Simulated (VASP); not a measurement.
# A VASP study of LaYSbAs (SCAN): structure first, properties next

Aim: relax LaYSbAs, then compute properties on the relaxed cell. The steps: rough relaxation of the start cell, full relaxation (SCAN), single point with fields (SCAN), bands along the symmetry lines (SCAN), density of states (SCAN), volume scan with SCAN, fit for SCAN and bands along the symmetry lines (SCAN + SOC). The cell is invented: it takes the structure of COD entry 1527913, LaAs (space group 225 there), with some of its atoms replaced by other elements, volume scaled by an estimate. It may not be a known or stable phase.

Calculated with VASP 6.6.1; SCAN; plane waves and PAW (La, Sb, Y_sv, As).

Most raw output is cut from this account.

## Step 1: Starting point

Before any relaxation, the start is as follows. It takes space group R3m (No. 160, trigonal). Conventional cell: a = 4.383 Å, b = 4.383 Å, c = 21.471 Å, α = 90.00°, β = 90.00°, γ = 120.00°. Nearest to La lie 3 Sb at 3.10 Å and 3 As at 3.10 Å. Nearest to Sb lie 3 Y at 3.10 Å and 3 La at 3.10 Å. Nearest to Y lie 3 Sb at 3.10 Å and 3 As at 3.10 Å. Nearest to As lie 3 La at 3.10 Å and 3 Y at 3.10 Å. It derives from LaAs. it takes the structure of COD entry 1527913, LaAs (space group 225 there), with some of its atoms replaced by other elements, volume scaled by an estimate. Farther neighbours are not listed.

## Step 2: Rough relaxation of the start cell

The start is only an estimate, so a cheap relaxation brings it near a minimum before any careful run. SCAN adds the kinetic-energy density; it is numerically more delicate than r2SCAN.

INCAR reads:

```
SYSTEM = LaYSbAs
PREC = Normal
ENCUT = 400
EDIFF = 1E-05
NELM = 60
ISMEAR = -1
SIGMA = 0.05
LREAL = .FALSE.
ALGO = Normal
METAGGA = SCAN
LASPH = .TRUE.
NBANDS = 22
LORBIT = 11
LWAVE = .FALSE.
LCHARG = .FALSE.
KPAR = 2
IBRION = 2
NSW = 40
ISIF = 3
EDIFFG = -0.04
```

POSCAR reads:

```
LaYSbAs
1.0
    2.1913700000      1.2651880000      7.1569850000
   -2.1913700000      1.2651880000      7.1569850000
    0.0000000000     -2.5303760000      7.1569850000
La Sb Y As
1 1 1 1
Direct
    0.2500000000      0.2500000000      0.2500000000
    0.0000000000      0.0000000000      0.0000000000
    0.7500000000      0.7500000000      0.7500000000
    0.5000000000      0.5000000000      0.5000000000
```

KPOINTS reads:

```
Automatic mesh
0
Gamma
5 5 5
0 0 0
```

Potentials, in the order of the species: La, Sb, Y_sv and As (PBE family, release 64).

Run with:

```sh
$ mpirun -np 2 vasp_std
```

Elapsed: 6.2 min, on 2 MPI ranks of Intel Xeon 6975P-C (Granite Rapids), shared host; peak memory 0.58 GiB.

The k-mesh is coarse for a metal. This relaxation is a rough one on cheap settings, only to bring the start near its minimum. The PAW data sets were made with PBE, which is usual practice but a small mismatch for other functionals. The run keeps the 6 symmetry operations of its start, so it cannot find a distortion of lower symmetry.

Step by step:

| step | energy less that of the first step (eV) | largest force (eV/Å) | pressure (GPa) | volume (Å³) |
| --- | --- | --- | --- | --- |
| 1 | 0.0000 | 1.4072 | 0.08 | 119.06 |
| 2 | -0.1610 | 0.5797 | -0.48 | 119.32 |
| 3 | -0.2036 | 0.2084 | -0.78 | 119.53 |
| 4 | -0.2065 | 0.1331 | 0.79 | 116.62 |
| 5 | -0.2092 | 0.1676 | 0.07 | 117.92 |
| 6 | -0.2092 | 0.1576 | 0.27 | 117.55 |
| 7 | -0.2123 | 0.0727 | 0.10 | 117.83 |
| 8 | -0.2127 | 0.0275 | -0.01 | 117.99 |

| conventional cell, symmetrised | before | after | change |
| --- | --- | --- | --- |
| a (Å) | 4.383 | 4.365 | -0.4 % |
| b (Å) | 4.383 | 4.365 | -0.4 % |
| c (Å) | 21.471 | 21.457 | -0.1 % |
| volume (Å³/atom) | 29.76 | 29.50 | -0.9 % |

The atoms that moved most (Å, as changes of fractional coordinates times the final cell):

| atom | dx | dy | dz | length |
| --- | --- | --- | --- | --- |
| La1 | 0.000 | 0.000 | -0.119 | 0.119 |
| Y3 | 0.000 | 0.000 | 0.106 | 0.106 |
| Sb2 | 0.000 | 0.000 | 0.100 | 0.100 |
| As4 | 0.000 | 0.000 | -0.087 | 0.087 |

Final coordinates:

```
La Sb Y As
1.0
     2.18227    1.25993    7.15238
    -2.18227    1.25993    7.15238
     0.00000   -2.51986    7.15238
La Sb Y As
1 1 1 1
Direct
  0.24445 0.24445 0.24445
  0.00464 0.00464 0.00464
  0.75496 0.75496 0.75496
  0.49596 0.49596 0.49596
```

Numbers from this step:

| Quantity | Value |
| --- | --- |
| electrons | 32 |
| bands | 22 |
| irreducible k-points | 19 |
| symmetry operations | 6 |
| free energy (TOTEN) | -134.5749 eV |
| energy at zero smearing | -134.5724 eV |
| Fermi energy | 5.544 eV |
| pressure | -0.009522 GPa |
| metallic | yes |
| SCF cycles over all ionic steps | 77 |

It ends with a largest force of 0.028 eV/Å and a pressure of -0.01 GPa.

## Step 3: Full relaxation (SCAN)

Properties are meant for the cell that this level of theory prefers, so cell and atoms are relaxed first (ISIF = 3) until forces and stress are small; EDIFFG sets the threshold.

INCAR reads:

```
SYSTEM = LaYSbAs
PREC = Accurate
ENCUT = 400
EDIFF = 1E-06
NELM = 100
ISMEAR = -1
SIGMA = 0.05
LREAL = .FALSE.
ALGO = Normal
METAGGA = SCAN
LASPH = .TRUE.
NBANDS = 22
LORBIT = 11
LWAVE = .FALSE.
LCHARG = .FALSE.
KPAR = 2
IBRION = 2
NSW = 60
ISIF = 3
EDIFFG = -0.01
```

POSCAR reads:

```
LaYSbAs
1.0
    2.1822653973      1.2599314560      7.1523843087
   -2.1822653973      1.2599314560      7.1523843087
    0.0000000000     -2.5198629119      7.1523843087
La Sb Y As
1 1 1 1
Direct
    0.2444500708      0.2444500708      0.2444500708
    0.0046382861      0.0046382861      0.0046382861
    0.7549565828      0.7549565828      0.7549565828
    0.4959550603      0.4959550603      0.4959550603
```

KPOINTS reads:

```
Automatic mesh
0
Gamma
6 6 6
0 0 0
```

Run with:

```sh
$ mpirun -np 2 vasp_std
```

The job ended after 9.4 min (2 MPI ranks; peak memory 0.9 GiB; 19 min of CPU time).

Little changed from the start: no atom moved by 0.005 Å and no cell edge by 0.1 %.

Numbers from this step:

```
irreducible k-points            : 32
free energy (TOTEN)             : -134.5856 eV
energy at zero smearing         : -134.5837 eV
Fermi energy                    : 5.618 eV
pressure                        : -0.02373 GPa
SCF cycles over all ionic steps : 40
```

It ends with a largest force of 0.006 eV/Å and a pressure of -0.02 GPa.

## Step 4: Single point with fields (SCAN)

A single point on the relaxed cell gives a clean self-consistent state, with density, ELF and potential written out.

Changes to INCAR since step 3:

```diff
@@ -14,7 +14,5 @@
 LWAVE = .FALSE.
-LCHARG = .FALSE.
-KPAR = 2
-IBRION = 2
-NSW = 60
-ISIF = 3
-EDIFFG = -0.01
+LCHARG = .TRUE.
+ISIF = 2
+LELF = .TRUE.
+LVHAR = .TRUE.
```

POSCAR reads:

```
LaYSbAs
1.0
    2.1824508516      1.2600385281      7.1559468055
   -2.1824508516      1.2600385281      7.1559468055
    0.0000000000     -2.5200770560      7.1559468055
La Sb Y As
1 1 1 1
Direct
    0.2446149796      0.2446149796      0.2446149796
    0.0045627735      0.0045627735      0.0045627735
    0.7548755102      0.7548755102      0.7548755102
    0.4959467368      0.4959467368      0.4959467368
```

KPOINTS is that of step 3.

Run with:

```sh
$ mpirun -np 2 vasp_std
```

Wall time 4.1 min (2 MPI ranks); peak memory 0.59 GiB; 8.1 min of CPU time.

This step gave:

- SCF cycles: 16
- Fermi energy: 5.619 eV
- pressure: -0.02705 GPa

Valence electrons inside each PAW sphere by angular momentum. Sphere charges, by row:

| atom | s (e) | p (e) | d (e) | f (e) | tot (e) |
| --- | --- | --- | --- | --- | --- |
| La1 | 2.011 | 5.666 | 0.655 | 0.122 | 8.453 |
| Sb2 | 1.106 | 1.466 | 0.011 | 0 | 2.582 |
| Y3 | 2.162 | 6.325 | 0.859 | 0.03 | 9.375 |
| As4 | 1.197 | 1.673 | 0.01 | 0 | 2.88 |

Valence density in the ac plane of the conventional cell at fractional y = 0.333, with atoms of La and Sb and Y and As within 0.2 Å of it. It is the smooth field of the valence electrons, not physical close to the nuclei.

Ten steps, logarithmic in the rise over the least value, from '_' (-0.1 e/Å³) to '@' (3.8 e/Å³), each cell a mean:
```
============----------------
==========------------------
==========================--
==------====++**++++++**++==
==------====++**++==++**++==
----==------==============--
==========------------------
============--------------==
============================
----------==**##########**==
----------==**##########**++
================++++++======
============----------------
--======--------------------
----------======++++++======
==------====++++--__--++++++
==------====++++++====++++==
==========--==============--
==========------------------
============----------------
================++++++======
----------==**%%@@@@@@%%**==
----------==++##%%%%%%##++==
============--------------==
```
Columns run along a (4.4 Å), rows up along c (21.5 Å), edges of the conventional cell, whose origin can differ from the input's. Atoms in or near the plane, at fractional coordinates: La at (0.67, 0.58), Sb at (0.67, 0.34), Y at (0.67, 0.09), As at (0.67, 0.83).

Electrostatic potential energy in the ac plane of the conventional cell at fractional y = 0.333, with atoms of La and Sb and Y and As within 0.2 Å of it. With pseudopotentials it is smooth inside the atoms' cores, unlike the true potential.

Ten even steps from '_' (-64 eV) to '@' (4 eV), each cell a mean:
```
@@@@@@@@@@@@@@@@@@@@@@@@@@@@
@@%%%%%%@@@@@@@@@@@@@@@@@@@@
@@%%%%%%@@@@@@@@@@@@@@@@@@@@
@@@@@@@@@@@@%%++==++==++%%@@
@@@@@@@@@@@@%%++==++==++%%@@
@@%%%%%%@@@@@@@@@@@@@@@@@@@@
@@@@@@@@@@@@@@@@@@@@@@@@@@@@
@@@@@@@@@@@@@@@@@@@@@@@@@@@@
@@@@@@@@@@@@@@@@%%%%%%%%@@@@
@@@@@@@@@@%%##--..__..::**%%
@@@@@@@@@@%%##--______::**%%
@@@@@@@@@@@@@@%%%%%%%%%%@@@@
@@@@@@@@@@@@@@@@@@@@@@@@@@@@
@@@@%%%%@@@@@@@@@@@@@@@@@@@@
@@@@@@@@@@@@@@@@%%##%%%%@@@@
@@@@@@@@@@@@##::______..**@@
@@@@@@@@@@@@%%++::::::==##@@
@@%%%%%%@@@@@@@@@@@@@@@@@@@@
@@%%%%%%@@@@@@@@@@@@@@@@@@@@
@@@@@@@@@@@@@@@@@@@@@@@@@@@@
@@@@@@@@@@@@@@%%%%%%%%%%@@@@
@@@@@@@@@@%%##****++****##%%
@@@@@@@@@@@@%%##******##%%@@
@@@@@@@@@@@@@@@@@@@@@@@@@@@@
```
Columns run along a (4.4 Å; values clipped at the 3rd and 97th percentile), rows up along c (21.5 Å), edges of the conventional cell, whose origin can differ from the input's. Atoms in or near the plane, at fractional coordinates: La at (0.67, 0.58), Sb at (0.67, 0.34), Y at (0.67, 0.09), As at (0.67, 0.83).

ELF in the ac plane of the conventional cell at fractional y = 0.333, with atoms of La and Sb and Y and As within 0.2 Å of it. It is the smooth field of the valence electrons, not physical close to the nuclei.

Values, 24 rows by 14 columns, each cell a mean:
```
0.54 0.57 0.58 0.58 0.55 0.49 0.38 0.23 0.12 0.09 0.12 0.21 0.35 0.47
0.15 0.24 0.30 0.26 0.18 0.11 0.09 0.11 0.15 0.18 0.16 0.12 0.09 0.10
0.13 0.18 0.24 0.21 0.14 0.17 0.34 0.57 0.69 0.73 0.71 0.60 0.40 0.19
0.42 0.17 0.09 0.15 0.36 0.63 0.79 0.81 0.72 0.64 0.70 0.80 0.80 0.69
0.47 0.20 0.09 0.16 0.42 0.69 0.81 0.81 0.71 0.63 0.69 0.80 0.82 0.73
0.10 0.07 0.07 0.07 0.08 0.19 0.39 0.56 0.63 0.65 0.64 0.57 0.43 0.24
0.28 0.31 0.33 0.32 0.29 0.25 0.19 0.14 0.12 0.12 0.12 0.13 0.17 0.24
0.73 0.78 0.79 0.78 0.74 0.63 0.44 0.22 0.09 0.06 0.08 0.19 0.39 0.60
0.58 0.72 0.76 0.73 0.61 0.41 0.24 0.21 0.27 0.30 0.28 0.22 0.22 0.36
0.14 0.24 0.32 0.26 0.16 0.24 0.60 0.81 0.77 0.67 0.74 0.81 0.67 0.30
0.14 0.24 0.32 0.26 0.15 0.24 0.62 0.82 0.76 0.64 0.73 0.82 0.69 0.32
0.54 0.70 0.75 0.72 0.58 0.36 0.21 0.23 0.33 0.38 0.34 0.26 0.20 0.31
0.58 0.63 0.64 0.63 0.59 0.49 0.32 0.14 0.07 0.05 0.07 0.13 0.28 0.45
0.12 0.13 0.15 0.14 0.12 0.12 0.16 0.22 0.28 0.30 0.29 0.24 0.17 0.13
0.22 0.09 0.06 0.08 0.19 0.41 0.62 0.73 0.76 0.76 0.76 0.74 0.66 0.47
0.65 0.35 0.19 0.30 0.59 0.79 0.82 0.77 0.63 0.54 0.61 0.74 0.82 0.81
0.46 0.22 0.11 0.18 0.41 0.66 0.79 0.80 0.74 0.69 0.73 0.79 0.79 0.70
0.14 0.18 0.21 0.18 0.14 0.18 0.35 0.57 0.69 0.73 0.70 0.59 0.40 0.21
0.15 0.24 0.28 0.25 0.16 0.10 0.08 0.11 0.16 0.18 0.16 0.12 0.09 0.10
0.50 0.53 0.54 0.53 0.51 0.45 0.34 0.19 0.10 0.08 0.09 0.16 0.30 0.43
0.60 0.70 0.72 0.70 0.62 0.43 0.23 0.19 0.25 0.27 0.25 0.20 0.20 0.37
0.14 0.28 0.33 0.29 0.17 0.11 0.36 0.66 0.68 0.65 0.67 0.67 0.45 0.13
0.32 0.47 0.52 0.49 0.36 0.20 0.25 0.48 0.58 0.59 0.58 0.51 0.31 0.18
0.73 0.77 0.78 0.78 0.74 0.62 0.40 0.19 0.10 0.09 0.10 0.17 0.35 0.58
```
Columns run along a (4.4 Å), rows up along c (21.5 Å), edges of the conventional cell, whose origin can differ from the input's. Atoms in or near the plane, at fractional coordinates: La at (0.67, 0.58), Sb at (0.67, 0.34), Y at (0.67, 0.09), As at (0.67, 0.83).

In this run the pressure is -0.03 GPa, small enough to go on.

## Step 5: Bands along the symmetry lines (SCAN)

Levels along the symmetry lines show where the bands peak and cross; KPOINTS_OPT computes them in the converged potential.

Changes to INCAR since step 4:

```diff
@@ -11,8 +11,6 @@
 LASPH = .TRUE.
-NBANDS = 22
+NBANDS = 30
 LORBIT = 11
 LWAVE = .FALSE.
-LCHARG = .TRUE.
-ISIF = 2
-LELF = .TRUE.
-LVHAR = .TRUE.
+LCHARG = .FALSE.
+KPAR = 2
```

POSCAR is that of step 4.

KPOINTS is that of step 4.

KPOINTS_OPT reads:

```
Line mode
16
Line-mode
Reciprocal
  0.00000000   0.00000000   0.00000000 GAMMA
  0.50000000   0.00000000   0.00000000 L

  0.50000000   0.00000000   0.00000000 L
  0.50000000   0.18733675  -0.18733675 B1

  0.81266325   0.50000000   0.18733675 B
  0.50000000   0.50000000   0.50000000 Z

  0.50000000   0.50000000   0.50000000 Z
  0.00000000   0.00000000   0.00000000 GAMMA

  0.00000000   0.00000000   0.00000000 GAMMA
  0.34366837   0.00000000  -0.34366837 X

  0.65633163   0.34366837   0.00000000 Q
  0.50000000   0.50000000   0.00000000 F

  0.50000000   0.50000000   0.00000000 F
  0.65633163   0.65633163   0.18733675 P1

  0.65633163   0.65633163   0.18733675 P1
  0.50000000   0.50000000   0.50000000 Z

  0.50000000   0.00000000   0.00000000 L
  0.81266325   0.34366837   0.34366837 P
```

Run with:

```sh
$ mpirun -np 2 vasp_std
```

It took 14 min on 2 MPI ranks; peak memory 0.96 GiB.

Spin-orbit coupling is off here; with elements this heavy it splits and shifts levels by tenths of an eV or more.

This step gave:

| Item | Value |
| --- | --- |
| SCF cycles | 15 |
| bands | 30 |
| pressure | -0.02788 GPa |

Electronic bands along the path, in eV, zero at the Fermi level; # counts the bands kept:

| point | #4 | #5 | #6 | #7 | #8 | #9 | #10 | #11 |
| --- | --- | --- | --- | --- | --- | --- | --- | --- |
| Γ | -2.08 | 0.14 | 0.29 | 0.29 | 1.45 | 1.45 | 1.46 | 2.14 |
| 0.47 of the way | -1.92 | -1.80 | -0.90 | -0.58 | 1.16 | 2.26 | 2.31 | 2.31 |
| L | -2.21 | -1.81 | -1.55 | -1.07 | 1.14 | 1.63 | 2.57 | 2.60 |
| 0.47 of the way | -2.09 | -1.92 | -1.67 | -1.46 | 1.72 | 2.16 | 2.45 | 2.49 |
| B1 | -2.29 | -2.06 | -1.59 | -1.47 | 1.67 | 1.96 | 2.47 | 2.67 |
| jump to B | -2.29 | -2.06 | -1.59 | -1.47 | 1.67 | 1.96 | 2.47 | 2.67 |
| 0.47 of the way | -1.87 | -1.39 | -1.14 | -1.10 | 1.11 | 1.32 | 2.55 | 2.65 |
| Z | -1.71 | -1.71 | -0.76 | -0.76 | 1.69 | 1.99 | 1.99 | 2.16 |
| 0.53 of the way | -1.95 | -0.73 | -0.21 | -0.21 | 1.62 | 1.64 | 1.64 | 2.34 |
| Γ | -2.08 | 0.14 | 0.29 | 0.29 | 1.45 | 1.45 | 1.46 | 2.14 |
| 0.53 of the way | -2.00 | -1.96 | -1.48 | -1.15 | 1.94 | 2.04 | 2.28 | 2.34 |
| X | -2.23 | -2.07 | -1.67 | -1.46 | 1.69 | 2.24 | 2.28 | 2.67 |
| jump to Q | -2.23 | -2.07 | -1.67 | -1.46 | 1.69 | 2.24 | 2.28 | 2.67 |
| 0.53 of the way | -2.14 | -1.93 | -1.50 | -0.98 | 0.53 | 2.36 | 2.54 | 2.72 |
| F | -2.06 | -1.99 | -0.73 | -0.63 | -0.24 | 2.44 | 2.61 | 2.75 |
| 0.53 of the way | -2.05 | -1.95 | -0.83 | -0.65 | -0.14 | 2.44 | 2.61 | 2.74 |
| P1 | -2.02 | -1.90 | -0.98 | -0.69 | 0.04 | 2.43 | 2.60 | 2.70 |
| 0.53 of the way | -1.84 | -1.32 | -1.04 | -0.66 | 0.70 | 2.11 | 2.18 | 2.55 |
| Z | -1.71 | -1.71 | -0.76 | -0.76 | 1.69 | 1.99 | 1.99 | 2.16 |
| jump to L | -2.21 | -1.81 | -1.55 | -1.07 | 1.14 | 1.63 | 2.57 | 2.60 |
| 0.47 of the way | -2.01 | -1.89 | -1.47 | -0.93 | 0.68 | 2.10 | 2.57 | 2.60 |
| P | -2.02 | -1.90 | -0.98 | -0.69 | 0.04 | 2.43 | 2.60 | 2.70 |

Of the projections kept (La, Sb, Y, As), the largest for each band there; the rest of the weight can lie on other orbitals:

| point | #4 | #5 | #6 | #7 | #8 | #9 | #10 | #11 |
| --- | --- | --- | --- | --- | --- | --- | --- | --- |
| Γ | As 0.42 | As 0.34 | Sb 0.44 | Sb 0.44 | Y 0.53 | Y 0.53 | Y 0.48 | Y 0.53 |
| L | As 0.35 | As 0.58 | Sb 0.32 | Sb 0.53 | Y 0.49 | La 0.64 | La 0.97 | La 0.98 |
| B1 | As 0.36 | Sb 0.34 | Sb 0.32 | Sb 0.30 | La 0.56 | La 0.70 | La 0.95 | La 0.93 |
| B | As 0.36 | Sb 0.34 | Sb 0.32 | Sb 0.30 | La 0.56 | La 0.70 | La 0.95 | La 0.93 |
| Z | As 0.57 | As 0.57 | Sb 0.51 | Sb 0.51 | La 0.52 | Y 0.57 | Y 0.57 | La 0.68 |
| Γ | As 0.42 | As 0.34 | Sb 0.44 | Sb 0.44 | Y 0.53 | Y 0.53 | Y 0.48 | Y 0.53 |

There is no gap at this level.

## Step 6: Density of states (SCAN)

Here the states are counted by energy and projected on the atoms. The mesh is finer than in the run before.

Changes to INCAR since step 5:

```diff
@@ -5,3 +5,3 @@
 NELM = 100
-ISMEAR = -1
+ISMEAR = -5
 SIGMA = 0.05
@@ -16 +16,2 @@
 KPAR = 2
+NEDOS = 2001
```

POSCAR is that of step 5.

KPOINTS reads:

```
Automatic mesh
0
Gamma
9 9 9
0 0 0
```

Run with:

```sh
$ mpirun -np 2 vasp_std
```

Run time: 13 min. Hardware: 2 MPI ranks; peak memory 1.1 GiB; 26 min of CPU time.

With tetrahedra the forces and stress of a metal are not exact derivatives of the energy.

Numbers from this step:

| Property | Result |
| --- | --- |
| SCF cycles | 18 |
| irreducible k-points | 85 |
| free energy (TOTEN) | -134.5889 eV |
| Fermi energy | 5.634 eV |
| pressure | 0.01565 GPa |
| DOS at the Fermi level | 0.2497 states/eV/cell |

The density of states has structure finer than the step of the table below, so its rows give means over 0.5 eV, whole bins alone (the curve runs from -12.0 to 2.37 eV). Peaks (eV: height): total -10.19: 12.2, -8.54: 8.19, -2.17: 6.74, -1.90: 11.4; Y d -3.19: 0.183, -1.90: 0.995, -1.52: 0.496, 2.26: 0.731; Sb s -8.54: 4.44; As s -10.19: 7.00.

States under -12.0 eV and over 2.4 eV are left out. The density of states by energy, zero at the Fermi level; means over each step; values in states/eV/cell:

| energy (eV) | total | Y d | La f | Sb s | As s |
| --- | --- | --- | --- | --- | --- |
| -11.0 | 0 | 0 | 0 | 0 | 0 |
| -10.5 | 1.51 | 0.00739 | 0.00145 | 0.0243 | 0.815 |
| -10.0 | 2.23 | 0.0281 | 0.00245 | 0.0126 | 1.28 |
| -9.5 | 0 | 0 | 0 | 0 | 0 |
| -9.0 | 1.18 | 0.00852 | 0.00125 | 0.581 | 0.0335 |
| -8.5 | 2.66 | 0.0416 | 0.00372 | 1.43 | 0.0182 |
| -8.0 | 0 | 0 | 0 | 0 | 0 |
| -7.5 | 0 | 0 | 0 | 0 | 0 |
| -7.0 | 0 | 0 | 0 | 0 | 0 |
| -6.5 | 0 | 0 | 0 | 0 | 0 |
| -6.0 | 0 | 0 | 0 | 0 | 0 |
| -5.5 | 0 | 0 | 0 | 0 | 0 |
| -5.0 | 0 | 0 | 0 | 0 | 0 |
| -4.5 | 0 | 0 | 0 | 0 | 0 |
| -4.0 | 0.107 | 0.00351 | 8.3e-5 | 3.2e-4 | 1.6e-4 |
| -3.5 | 1.87 | 0.0581 | 0.00453 | 0.00887 | 0.00566 |
| -3.0 | 2.99 | 0.0927 | 0.0121 | 0.0182 | 0.0123 |
| -2.5 | 2.89 | 0.133 | 0.0122 | 0.0150 | 0.00403 |
| -2.0 | 6.70 | 0.524 | 0.0365 | 0.00814 | 0.00364 |
| -1.5 | 4.60 | 0.416 | 0.0449 | 0.00532 | 0.00670 |
| -1.0 | 3.69 | 0.308 | 0.0794 | 0.00309 | 0.00343 |
| -0.5 | 1.08 | 0.0788 | 0.0401 | 8.7e-4 | 7.4e-4 |
| 0.0 | 0.303 | 0.0337 | 0.0144 | 1.4e-4 | 1.1e-4 |
| 0.5 | 0.667 | 0.114 | 0.0304 | 4.2e-4 | 3.6e-4 |
| 1.0 | 1.54 | 0.284 | 0.119 | 0.00159 | 0.00182 |
| 1.5 | 2.00 | 0.391 | 0.281 | 0.00251 | 0.00377 |
| 2.0 | 4.17 | 0.606 | 1.27 | 0.00766 | 0.00791 |

The finer mesh and the other smearing move the Fermi level by +0.02 eV from the 6×6×6 run, a small shift, which tests the Fermi level alone.

## Step 7: Volume scan with SCAN, volume scale 0.94

An equation of state needs energies on both sides of the minimum, all on one mesh and cutoff.

INCAR reads:

```
SYSTEM = LaYSbAs
PREC = Accurate
ENCUT = 400
EDIFF = 1E-06
NELM = 100
ISMEAR = -1
SIGMA = 0.05
LREAL = .FALSE.
ALGO = Normal
METAGGA = SCAN
LASPH = .TRUE.
NBANDS = 22
LORBIT = 11
LWAVE = .FALSE.
LCHARG = .FALSE.
KPAR = 2
ISIF = 2
```

POSCAR reads:

```
LaYSbAs
1.0
    2.1378985372      1.2343162386      7.0098660854
   -2.1378985372      1.2343162386      7.0098660854
    0.0000000000     -2.4686324770      7.0098660854
La Sb Y As
1 1 1 1
Direct
    0.2446149796      0.2446149796      0.2446149796
    0.0045627735      0.0045627735      0.0045627735
    0.7548755102      0.7548755102      0.7548755102
    0.4959467368      0.4959467368      0.4959467368
```

KPOINTS reads:

```
Automatic mesh
0
Gamma
6 6 6
0 0 0
```

Run with:

```sh
$ mpirun -np 2 vasp_std
```

The job ended after 2.7 min (2 MPI ranks; peak memory 0.83 GiB; 5.4 min of CPU time).

The scan keeps the cell's shape and the fractional positions fixed.

This step gave:

```yaml
scf_cycles: 17
bands: 22
irreducible_k_points: 32
free_energy_toten: -134.4835 eV
energy_at_zero_smearing: -134.4814 eV
fermi_energy: 6.079 eV
pressure: 4.494 GPa
```

Force by atom:

| atom | x (eV/Å) | y (eV/Å) | z (eV/Å) | size |
| --- | --- | --- | --- | --- |
| La1 | 0.0000 | 0.0000 | -0.0232 | 0.0232 |
| Sb2 | 0.0000 | 0.0000 | 0.0090 | 0.0090 |
| Y3 | 0.0000 | 0.0000 | 0.0588 | 0.0588 |
| As4 | 0.0000 | 0.0000 | -0.0446 | 0.0446 |

The pressure here is 4.49 GPa.

(Continued in part 2 of 2.)

[Lines on the potential files, build, host, timing and source positions are cut from VASP's logs without a mark.]

[Logs are printed without paths, hosts, clocks, repeated set-up lines and the standing remarks that a program may print on its own settings, such as how far it seeks lower states.]

[Hosts, paths, dates, database ids (printed as entryN), source tags and the programs' standing remarks are cut or masked in the printed files.]

[A measured line is paired with the nearest computed mode of its activity, which favours agreement.]

[In band tables of VASP the shares of atoms and orbitals are scaled to a sum of 1 inside the atoms' spheres.]
